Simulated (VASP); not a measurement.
# What spin-orbit coupling changes in Ga, part 3 of 4

Aim: run bands, DOS and a relaxation of Ga twice, without and with spin-orbit coupling. All runs use PBE. Left out of this account: 1 further run (fields: a reference on another mesh). The start is a cell from a database of measured crystal structures.

VASP 6.6.1, plane waves and PAW; the level of theory is named at each step.

Still holding for the runs below: The k-mesh is coarse for a metal.

So far. Step 3 (Bands along the symmetry lines (PBE + SOC)): There is no gap at this level. Without the coupling there was no gap either. The run took 3.9 times the core time, with 64 spinor bands against 40. Step 4 (Density of states (PBE)): Of the states within 0.3 eV of the Fermi level, the largest shares in the PAW spheres are Ga p 40 % and Ga s 12 %. The rest lies in smaller channels or between the spheres.

### Step 5. Total and projected DOS (PBE + SOC)

This step: PBE, spin-orbit coupling; plane waves and PAW (Ga_d) (VASP 6.6.1).

Here the states are counted by energy and projected on the atoms.

Contents of INCAR:

```
SYSTEM = Ga
PREC = Accurate
ENCUT = 400
EDIFF = 1E-06
NELM = 100
ISMEAR = -5
SIGMA = 0.05
LREAL = .FALSE.
ALGO = Normal
GGA = PE
LNONCOLLINEAR = .TRUE.
MAGMOM = 0 0 0 0 0 0 0 0 0 0 0 0
NBANDS = 64
GGA_COMPAT = .FALSE.
LASPH = .TRUE.
LSORBIT = .TRUE.
LORBIT = 11
LWAVE = .FALSE.
LCHARG = .FALSE.
KPAR = 4
NEDOS = 2001
```

Contents of POSCAR:

```
Ga
1.0
    2.2553500000     -3.8224000000      0.0000000000
    2.2553500000      3.8224000000      0.0000000000
    0.0000000000      0.0000000000      4.5167000000
Ga
4
Direct
    0.8475000000      0.1525000000      0.9215000000
    0.3475000000      0.6525000000      0.5785000000
    0.1525000000      0.8475000000      0.0785000000
    0.6525000000      0.3475000000      0.4215000000
```

Contents of KPOINTS:

```
Automatic mesh
0
Gamma
7 7 6
0 0 0
```

The projector-augmented-wave data sets are Ga_d (PBE family, release 64).

On the command line:

```console
mpirun -np 4 vasp_ncl
```

What it wrote:

```text
[... set-up lines as in an earlier step ...]
 entering main loop
       N       E                     dE             d eps       ncg     rms          rms(c)
DAV:   1     0.445015228657E+03    0.44502E+03   -0.20615E+04  8512   0.267E+03
DAV:   2     0.617412165926E+02   -0.38327E+03   -0.37292E+03  8232   0.642E+02
DAV:   3    -0.777766590968E+01   -0.69519E+02   -0.67663E+02  9456   0.190E+02
DAV:   4    -0.115608229655E+02   -0.37832E+01   -0.37373E+01  9312   0.480E+01
DAV:   5    -0.116780206363E+02   -0.11720E+00   -0.11740E+00  9664   0.943E+00    0.256E+00
DAV:   6    -0.116014510896E+02    0.76570E-01   -0.25576E-01  9816   0.662E+00    0.140E+00
DAV:   7    -0.115861186609E+02    0.15332E-01   -0.58716E-02 10264   0.254E+00    0.327E-01
DAV:   8    -0.115856786553E+02    0.44001E-03   -0.19002E-02  8816   0.151E+00    0.594E-02
DAV:   9    -0.115858236789E+02   -0.14502E-03   -0.19611E-03  9184   0.504E-01    0.455E-02
DAV:  10    -0.115858257575E+02   -0.20786E-05   -0.36699E-04  8912   0.196E-01    0.134E-02
DAV:  11    -0.115858285742E+02   -0.28167E-05   -0.58721E-05 12352   0.574E-02    0.663E-03
DAV:  12    -0.115858278501E+02    0.72410E-06   -0.71984E-06  7168   0.169E-02
   1 F= -.11585828E+02 E0= -.11585828E+02  d E =0.000000E+00  mag=     0.0000     0.0000     0.0000
 [... a notice as in an earlier step ...]
```

The job ended after 2.2 min (4 MPI ranks of AMD EPYC 7R43, shared host; peak memory 1.8 GiB).

OUTCAR, selected parts (step 5):

```text
   NELECT =      52.0000    total number of electrons

 E-fermi :   5.0978

 k-point     1 :       0.0000    0.0000    0.0000
  band No.  band energies     occupation
    ...
     48       3.4253      1.00000
     49       3.5208      1.00000
     50       3.5208      1.00000
     51       4.2130      1.00000
     52       4.2130      1.00000
     53       6.0161      0.00000
     54       6.0161      0.00000
     55       6.0317      0.00000
     56       6.0317      0.00000
     57       6.0839      0.00000
    ...

  Total        0.0913446      1.9815618      0.8743729      0.0000000      0.0000000      0.0000000
  in kB        1.8792823     40.7677622     17.9889552      0.0000000      0.0000000      0.0000000
  external PRESSURE =      20.2119999 kB  Pullay stress =       0.0000000 kB

 POSITION                                       TOTAL-FORCE (eV/Angst)
 -----------------------------------------------------------------------------------
      2.25535     -2.65657      4.16214         0.000000      0.429213     -0.119017
      2.25535      1.16583      2.61291         0.000000      0.429213      0.119017
      2.25535      2.65657      0.35456         0.000000     -0.429213      0.119017
      2.25535     -1.16583      1.90379         0.000000     -0.429213     -0.119017
 -----------------------------------------------------------------------------------
    total drift:                               -0.000000     -0.000000      0.000000

  FREE ENERGIE OF THE ION-ELECTRON SYSTEM (eV)
  ---------------------------------------------------
  free  energy   TOTEN  =       -11.5858278501 eV

  energy  without entropy=      -11.5858278501  energy(sigma->0) =      -11.58582785

 Spin-Orbit-Coupling matrix elements
 Ion:    1  E_soc:     -0.0121044
 Ion:    2  E_soc:     -0.0121044
 Ion:    3  E_soc:     -0.0121044
 Ion:    4  E_soc:     -0.0121044

 magnetization (x)
# of ion       s       p       d       tot
------------------------------------------
    1        0.000  -0.000   0.000   0.000
    2       -0.000   0.000  -0.000  -0.000
    3        0.000  -0.000   0.000   0.000
    4       -0.000   0.000  -0.000  -0.000
--------------------------------------------------
tot          0.000   0.000   0.000   0.000

[... 12 parts as in an earlier step ...]

[... 7 further parts left out ...]
```

This step gave:

```yaml
scf_cycles: 12
bands: 64
free_energy_toten: -11.59 eV
fermi_energy: 5.098 eV
pressure: 2.021 GPa
dos_at_the_fermi_level: 0.3496 states/eV/cell
```

On-site spin-orbit energy by atom:

| atom | on-site spin-orbit energy (eV) |
| --- | --- |
| Ga1 | -0.0121 |
| Ga2 | -0.0121 |
| Ga3 | -0.0121 |
| Ga4 | -0.0121 |

The density of states has structure finer than the step of the table below, so its rows give means over 0.5 eV, whole bins alone (the curve runs from -12.0 to 2.12 eV). Peaks (eV: height): total -7.04: 1.41, -5.35: 1.44, -1.57: 2.40, 1.12: 2.66; Ga p -1.57: 1.02, 1.12: 0.809; Ga s -8.66: 0.464, -7.04: 0.682, -5.35: 0.614, 1.12: 0.574; Ga d -1.57: 0.0759, 1.12: 0.178.

States under -12.0 eV and over 2.1 eV are left out. The density of states by energy, zero at the Fermi level; means over each step; values in states/eV/cell:

| energy (eV) | total | Ga p | Ga s | Ga d |
| --- | --- | --- | --- | --- |
| -11.5 | 0 | 0 | 0 | 0 |
| -11.0 | 0.0782 | 7.3e-4 | 0.0418 | 3.9e-5 |
| -10.5 | 0.366 | 0.00767 | 0.192 | 0.00131 |
| -10.0 | 0.540 | 0.0193 | 0.277 | 0.00367 |
| -9.5 | 0.718 | 0.0356 | 0.362 | 0.00738 |
| -9.0 | 0.888 | 0.0552 | 0.441 | 0.0117 |
| -8.5 | 0.859 | 0.0625 | 0.422 | 0.0139 |
| -8.0 | 0.834 | 0.0691 | 0.407 | 0.0160 |
| -7.5 | 1.10 | 0.0988 | 0.542 | 0.0245 |
| -7.0 | 1.30 | 0.130 | 0.630 | 0.0294 |
| -6.5 | 0.696 | 0.0791 | 0.331 | 0.0157 |
| -6.0 | 0.923 | 0.126 | 0.419 | 0.0218 |
| -5.5 | 1.34 | 0.211 | 0.575 | 0.0324 |
| -5.0 | 1.33 | 0.226 | 0.562 | 0.0348 |
| -4.5 | 1.04 | 0.194 | 0.424 | 0.0294 |
| -4.0 | 0.916 | 0.194 | 0.343 | 0.0272 |
| -3.5 | 1.12 | 0.279 | 0.364 | 0.0334 |
| -3.0 | 1.34 | 0.395 | 0.333 | 0.0384 |
| -2.5 | 1.33 | 0.459 | 0.226 | 0.0375 |
| -2.0 | 1.73 | 0.679 | 0.195 | 0.0516 |
| -1.5 | 2.24 | 0.958 | 0.167 | 0.0726 |
| -1.0 | 1.67 | 0.739 | 0.121 | 0.0612 |
| -0.5 | 1.21 | 0.515 | 0.119 | 0.0525 |
| 0.0 | 0.446 | 0.179 | 0.0541 | 0.0222 |
| 0.5 | 0.947 | 0.337 | 0.151 | 0.0589 |
| 1.0 | 2.20 | 0.696 | 0.459 | 0.144 |
| 1.5 | 2.09 | 0.664 | 0.402 | 0.148 |

Force by atom:

| atom | x (eV/Å) | y (eV/Å) | z (eV/Å) | size |
| --- | --- | --- | --- | --- |
| Ga1 | 0.000 | 0.429 | -0.119 | 0.445 |
| Ga2 | 0.000 | 0.429 | 0.119 | 0.445 |
| Ga3 | 0.000 | -0.429 | 0.119 | 0.445 |
| Ga4 | 0.000 | -0.429 | -0.119 | 0.445 |

The DOS at the Fermi level goes from 0.348 to 0.350 states/eV/cell, a number that is sensitive to the mesh. The run took 4.2 times the core time, with 64 spinor bands against 40. Of the states within 0.3 eV of the Fermi level, the largest shares in the PAW spheres are Ga p 40 % and Ga s 12 %. The rest lies in smaller channels or between the spheres.

### Step 6. Full relaxation (PBE)

This step: PBE; plane waves and PAW (Ga_d) (VASP 6.6.1).

Last, the cell itself: ISIF = 3 frees volume, shape and positions, first without the coupling.

Contents of INCAR:

```
SYSTEM = Ga
PREC = Accurate
ENCUT = 400
EDIFF = 1E-06
NELM = 100
ISMEAR = -1
SIGMA = 0.05
LREAL = .FALSE.
ALGO = Normal
GGA = PE
NBANDS = 32
LORBIT = 11
LWAVE = .FALSE.
LCHARG = .FALSE.
KPAR = 4
IBRION = 2
NSW = 60
ISIF = 3
EDIFFG = -0.01
```

POSCAR is that of step 5.

KPOINTS is that of step 5.

On the command line:

```console
mpirun -np 4 vasp_std
```

What it wrote:

```text
[... set-up lines as in an earlier step ...]
 entering main loop
       N       E                     dE             d eps       ncg     rms          rms(c)
DAV:   1     0.325259023399E+03    0.32526E+03   -0.22543E+04  4192   0.265E+03
DAV:   2     0.249628691446E+02   -0.30030E+03   -0.29459E+03  4288   0.499E+02
DAV:   3    -0.107078303866E+02   -0.35671E+02   -0.35413E+02  4648   0.139E+02
DAV:   4    -0.116427290333E+02   -0.93490E+00   -0.93349E+00  4680   0.269E+01
DAV:   5    -0.116629154647E+02   -0.20186E-01   -0.20184E-01  4960   0.393E+00    0.255E+00
DAV:   6    -0.115798902745E+02    0.83025E-01   -0.20500E-01  5000   0.630E+00    0.141E+00
DAV:   7    -0.115636853802E+02    0.16205E-01   -0.62273E-02  5744   0.280E+00    0.308E-01
DAV:   8    -0.115626408777E+02    0.10445E-02   -0.15280E-02  4568   0.139E+00    0.499E-02
DAV:   9    -0.115627910194E+02   -0.15014E-03   -0.11771E-03  4664   0.372E-01    0.257E-02
DAV:  10    -0.115627990105E+02   -0.79911E-05   -0.21821E-04  4816   0.163E-01    0.696E-03
DAV:  11    -0.115628029208E+02   -0.39102E-05   -0.37115E-05  4784   0.691E-02    0.558E-03
DAV:  12    -0.115628021145E+02    0.80629E-06   -0.15229E-05  4872   0.482E-02    0.104E-03
DAV:  13    -0.115628021042E+02    0.10221E-07   -0.12578E-06  3040   0.112E-02
   1 F= -.11562802E+02 E0= -.11558679E+02  d E =-.115628E+02
 curvature:   0.00 expect dE= 0.000E+00 dE for cont linesearch  0.000E+00
 trial: gam= 0.00000 g(F)=  0.377E-01 g(S)=  0.529E-01 ort = 0.000E+00 (trialstep = 0.100E+01)
 search vector abs. value=  0.906E-01
 bond charge predicted
       N       E                     dE             d eps       ncg     rms          rms(c)
DAV:   1    -0.123200608093E+02   -0.75726E+00   -0.19228E+01  4976   0.492E+01    0.530E+00
DAV:   2    -0.117780164837E+02    0.54204E+00   -0.24022E+00  5000   0.195E+01    0.241E+00
DAV:   3    -0.116177079285E+02    0.16031E+00   -0.23925E-01  5176   0.537E+00    0.583E-01
DAV:   4    -0.116030743808E+02    0.14634E-01   -0.59987E-02  4496   0.235E+00    0.123E-01
DAV:   5    -0.116031178131E+02   -0.43432E-04   -0.54097E-03  5048   0.767E-01    0.387E-02
DAV:   6    -0.116030167391E+02    0.10107E-03   -0.16264E-03  5144   0.486E-01    0.193E-02
DAV:   7    -0.116030081856E+02    0.85536E-05   -0.12533E-04  5448   0.110E-01    0.502E-03
DAV:   8    -0.116030091164E+02   -0.93078E-06   -0.10328E-05  4792   0.267E-02    0.217E-03
DAV:   9    -0.116030089442E+02    0.17212E-06   -0.14155E-06  2712   0.129E-02
   2 F= -.11603009E+02 E0= -.11598359E+02  d E =-.402068E-01
[... from here on, the cycles between the ionic steps are left out ...]
   3 F= -.11603097E+02 E0= -.11598449E+02  d E =-.402947E-01
   4 F= -.11603088E+02 E0= -.11598438E+02  d E =-.402855E-01
   5 F= -.11604864E+02 E0= -.11600485E+02  d E =-.177646E-02
   6 F= -.11605565E+02 E0= -.11601358E+02  d E =-.247702E-02
   7 F= -.11605960E+02 E0= -.11602074E+02  d E =-.287260E-02
   8 F= -.11605976E+02 E0= -.11601980E+02  d E =-.288883E-02
   9 F= -.11605991E+02 E0= -.11602035E+02  d E =-.290370E-02
  10 F= -.11605985E+02 E0= -.11602064E+02  d E =-.289724E-02
  11 F= -.11606444E+02 E0= -.11602701E+02  d E =-.458825E-03
  12 F= -.11606460E+02 E0= -.11602735E+02  d E =-.475154E-03
  13 F= -.11606475E+02 E0= -.11602784E+02  d E =-.490491E-03
  14 F= -.11606467E+02 E0= -.11602751E+02  d E =-.481775E-03
  15 F= -.11606473E+02 E0= -.11602772E+02  d E =-.488340E-03
  16 F= -.11606474E+02 E0= -.11602777E+02  d E =-.489475E-03
  17 F= -.11606522E+02 E0= -.11602841E+02  d E =-.477735E-04
  18 F= -.11606522E+02 E0= -.11602840E+02  d E =-.473889E-04
 curvature:  -0.56 expect dE=-0.179E-04 dE for cont linesearch -0.346E-05
 ZBRENT: accuracy reached
 trial: gam= 0.23882 g(F)=  0.273E-04 g(S)=  0.451E-05 ort = 0.186E-04 (trialstep = 0.140E+01)
 search vector abs. value=  0.439E-04
 bond charge predicted
       N       E                     dE             d eps       ncg     rms          rms(c)
DAV:   1    -0.116065555071E+02   -0.33608E-04   -0.15291E-02  4288   0.782E-01    0.353E-02
DAV:   2    -0.116065701009E+02   -0.14594E-04   -0.44596E-04  6080   0.200E-01    0.184E-02
DAV:   3    -0.116065618922E+02    0.82087E-05   -0.23265E-05  5088   0.576E-02    0.309E-03
DAV:   4    -0.116065613386E+02    0.55358E-06   -0.57739E-06  4200   0.267E-02
  19 F= -.11606561E+02 E0= -.11602874E+02  d E =-.396628E-04
 trial-energy change:   -0.000040  1 .order   -0.000039   -0.000051   -0.000028
 step:   3.1288(harm=  3.1288)  dis= 0.00210  next Energy=   -11.606578 (dE=-0.567E-04)
 reached required accuracy - stopping structural energy minimisation
```

Wall time 3.9 min (4 MPI ranks); peak memory 0.83 GiB.

From OUTCAR (step 6):

```text
   k-points           NKPTS =     64   k-points in BZ     NKDIM =     64   number of bands    NBANDS=     32

   NELECT =      52.0000    total number of electrons

 E-fermi :   4.8411

 k-point     1 :       0.0000    0.0000    0.0000
  band No.  band energies     occupation
    ...
     22       0.4664      2.00000
     23       1.0092      2.00000
     24       3.1756      2.00000
     25       3.2201      2.00000
     26       4.0389      2.00000
     27       5.5967      0.00000
     28       5.7992      0.00000
     29       5.9923      0.00000
     30       9.7506      0.00000
     31       9.9646      0.00000
    ...

  Total       -0.0134142     -0.0162385     -0.0215510      0.0000000      0.0000000      0.0000000
  in kB       -0.2664889     -0.3225970     -0.4281371      0.0000000      0.0000000      0.0000000
  external PRESSURE =      -0.3390744 kB  Pullay stress =       0.0000000 kB

 POSITION                                       TOTAL-FORCE (eV/Angst)
 -----------------------------------------------------------------------------------
      2.25305     -2.67217      4.23985         0.000000      0.000570     -0.008414
      2.25305      1.20853      2.67807         0.000000      0.000570      0.008414
      2.25305      2.67217      0.37209         0.000000     -0.000570      0.008414
      2.25305     -1.20853      1.93388         0.000000     -0.000570     -0.008414
 -----------------------------------------------------------------------------------
    total drift:                               -0.000000     -0.000000      0.000000

  FREE ENERGIE OF THE ION-ELECTRON SYSTEM (eV)
  ---------------------------------------------------
  free  energy   TOTEN  =       -11.6065613386 eV

  energy  without entropy=      -11.5991870663  energy(sigma->0) =      -11.60287420

 reached required accuracy - stopping structural energy minimisation

[... 7 parts as in an earlier step ...]

[... 9 further parts left out ...]
```

CONTCAR:

```
Ga
   1.00000000000000
     2.2530516599252328   -3.8806975665771319   -0.0000000000000000
     2.2530516599252328    3.8806975665771319    0.0000000000000000
     0.0000000000000000    0.0000000000000000    4.6119462239840949
  Ga
     4
Direct
     0.8442898415408164    0.1557101584591835    0.9193196615266785
     0.3442898415408165    0.6557101584591836    0.5806803384733215
     0.1557101584591835    0.8442898415408164    0.0806803384733213
     0.6557101584591836    0.3442898415408165    0.4193196615266788
```

The run keeps the 8 symmetry operations of its start, so it cannot find a distortion of lower symmetry.

The steps of the relaxation:

| step | energy less that of the first step (eV) | largest force (eV/Å) | pressure (GPa) | volume (Å³) |
| --- | --- | --- | --- | --- |
| 1 | 0.0000 | 0.4418 | 2.02 | 77.88 |
| 2 | -0.0402 | 0.0040 | 0.01 | 80.66 |
| 3 | -0.0403 | 0.0172 | 0.26 | 80.51 |
| 4 | -0.0403 | 0.0079 | 0.02 | 80.57 |
| 5 | -0.0421 | 0.0136 | -0.14 | 80.76 |
| 6 | -0.0428 | 0.0171 | -0.19 | 80.87 |
| 7 | -0.0432 | 0.0234 | -0.39 | 81.10 |
| 8 | -0.0432 | 0.0224 | -0.18 | 81.02 |
| 9 | -0.0432 | 0.0223 | -0.14 | 81.05 |
| 10 | -0.0432 | 0.0231 | -0.17 | 81.08 |
| 11 | -0.0436 | 0.0113 | -0.05 | 80.80 |
| 12 | -0.0437 | 0.0121 | -0.03 | 80.77 |
| 13 | -0.0437 | 0.0142 | 0.07 | 80.71 |
| 14 | -0.0437 | 0.0129 | -0.13 | 80.75 |
| 15 | -0.0437 | 0.0135 | -0.05 | 80.73 |
| 16 | -0.0437 | 0.0140 | -0.04 | 80.72 |
| 17 | -0.0437 | 0.0104 | 0.06 | 80.63 |
| 18 | -0.0437 | 0.0119 | 0.02 | 80.63 |
| 19 | -0.0438 | 0.0084 | -0.03 | 80.65 |

| conventional cell, symmetrised | before | after | change |
| --- | --- | --- | --- |
| a (Å) | 4.511 | 4.506 | -0.1 % |
| b (Å) | 7.645 | 7.761 | +1.5 % |
| c (Å) | 4.517 | 4.612 | +2.1 % |
| volume (Å³/atom) | 19.47 | 20.16 | +3.6 % |

The atoms that moved most (Å, as changes of fractional coordinates times the final cell):

| atom | dx | dy | dz | length |
| --- | --- | --- | --- | --- |
| Ga1 | 0.000 | 0.025 | -0.010 | 0.027 |
| Ga3 | 0.000 | -0.025 | 0.010 | 0.027 |
| Ga2 | 0.000 | 0.025 | 0.010 | 0.027 |
| Ga4 | 0.000 | -0.025 | -0.010 | 0.027 |

The relaxed structure:

```cif
data_structure
_symmetry_space_group_name_H-M 'P 1'
_symmetry_Int_Tables_number 1
_cell_length_a 4.4873
_cell_length_b 4.4873
_cell_length_c 4.6119
_cell_angle_alpha 90.000
_cell_angle_beta 90.000
_cell_angle_gamma 119.723
_cell_volume 80.65
loop_
_atom_site_label
_atom_site_type_symbol
_atom_site_fract_x
_atom_site_fract_y
_atom_site_fract_z
_atom_site_occupancy
Ga1 Ga 0.84429 0.15571 0.91932 1
Ga2 Ga 0.34429 0.65571 0.58068 1
Ga3 Ga 0.15571 0.84429 0.08068 1
Ga4 Ga 0.65571 0.34429 0.41932 1
```

This step gave:

```yaml
bands: 32
free_energy_toten: -11.61 eV
energy_at_zero_smearing: -11.60 eV
fermi_energy: 4.841 eV
pressure: -0.03391 GPa
scf_cycles_over_all_ionic_steps: 109
```

It ends with a largest force of 0.008 eV/Å and a pressure of -0.03 GPa.

(Part 3 of 4 ends here.)

[Lines on the potential files, build, host, timing and source positions are cut from VASP's logs without a mark.]

[Logs are printed without paths, hosts, clocks, repeated set-up lines and the standing remarks that a program may print on its own settings, such as how far it seeks lower states.]

[Hosts, paths, dates, database ids (printed as entryN), source tags and the programs' standing remarks are cut or masked in the printed files.]

[A measured line is paired with the nearest computed mode of its activity, which favours agreement.]

[In band tables of VASP the shares of atoms and orbitals are scaled to a sum of 1 inside the atoms' spheres.]
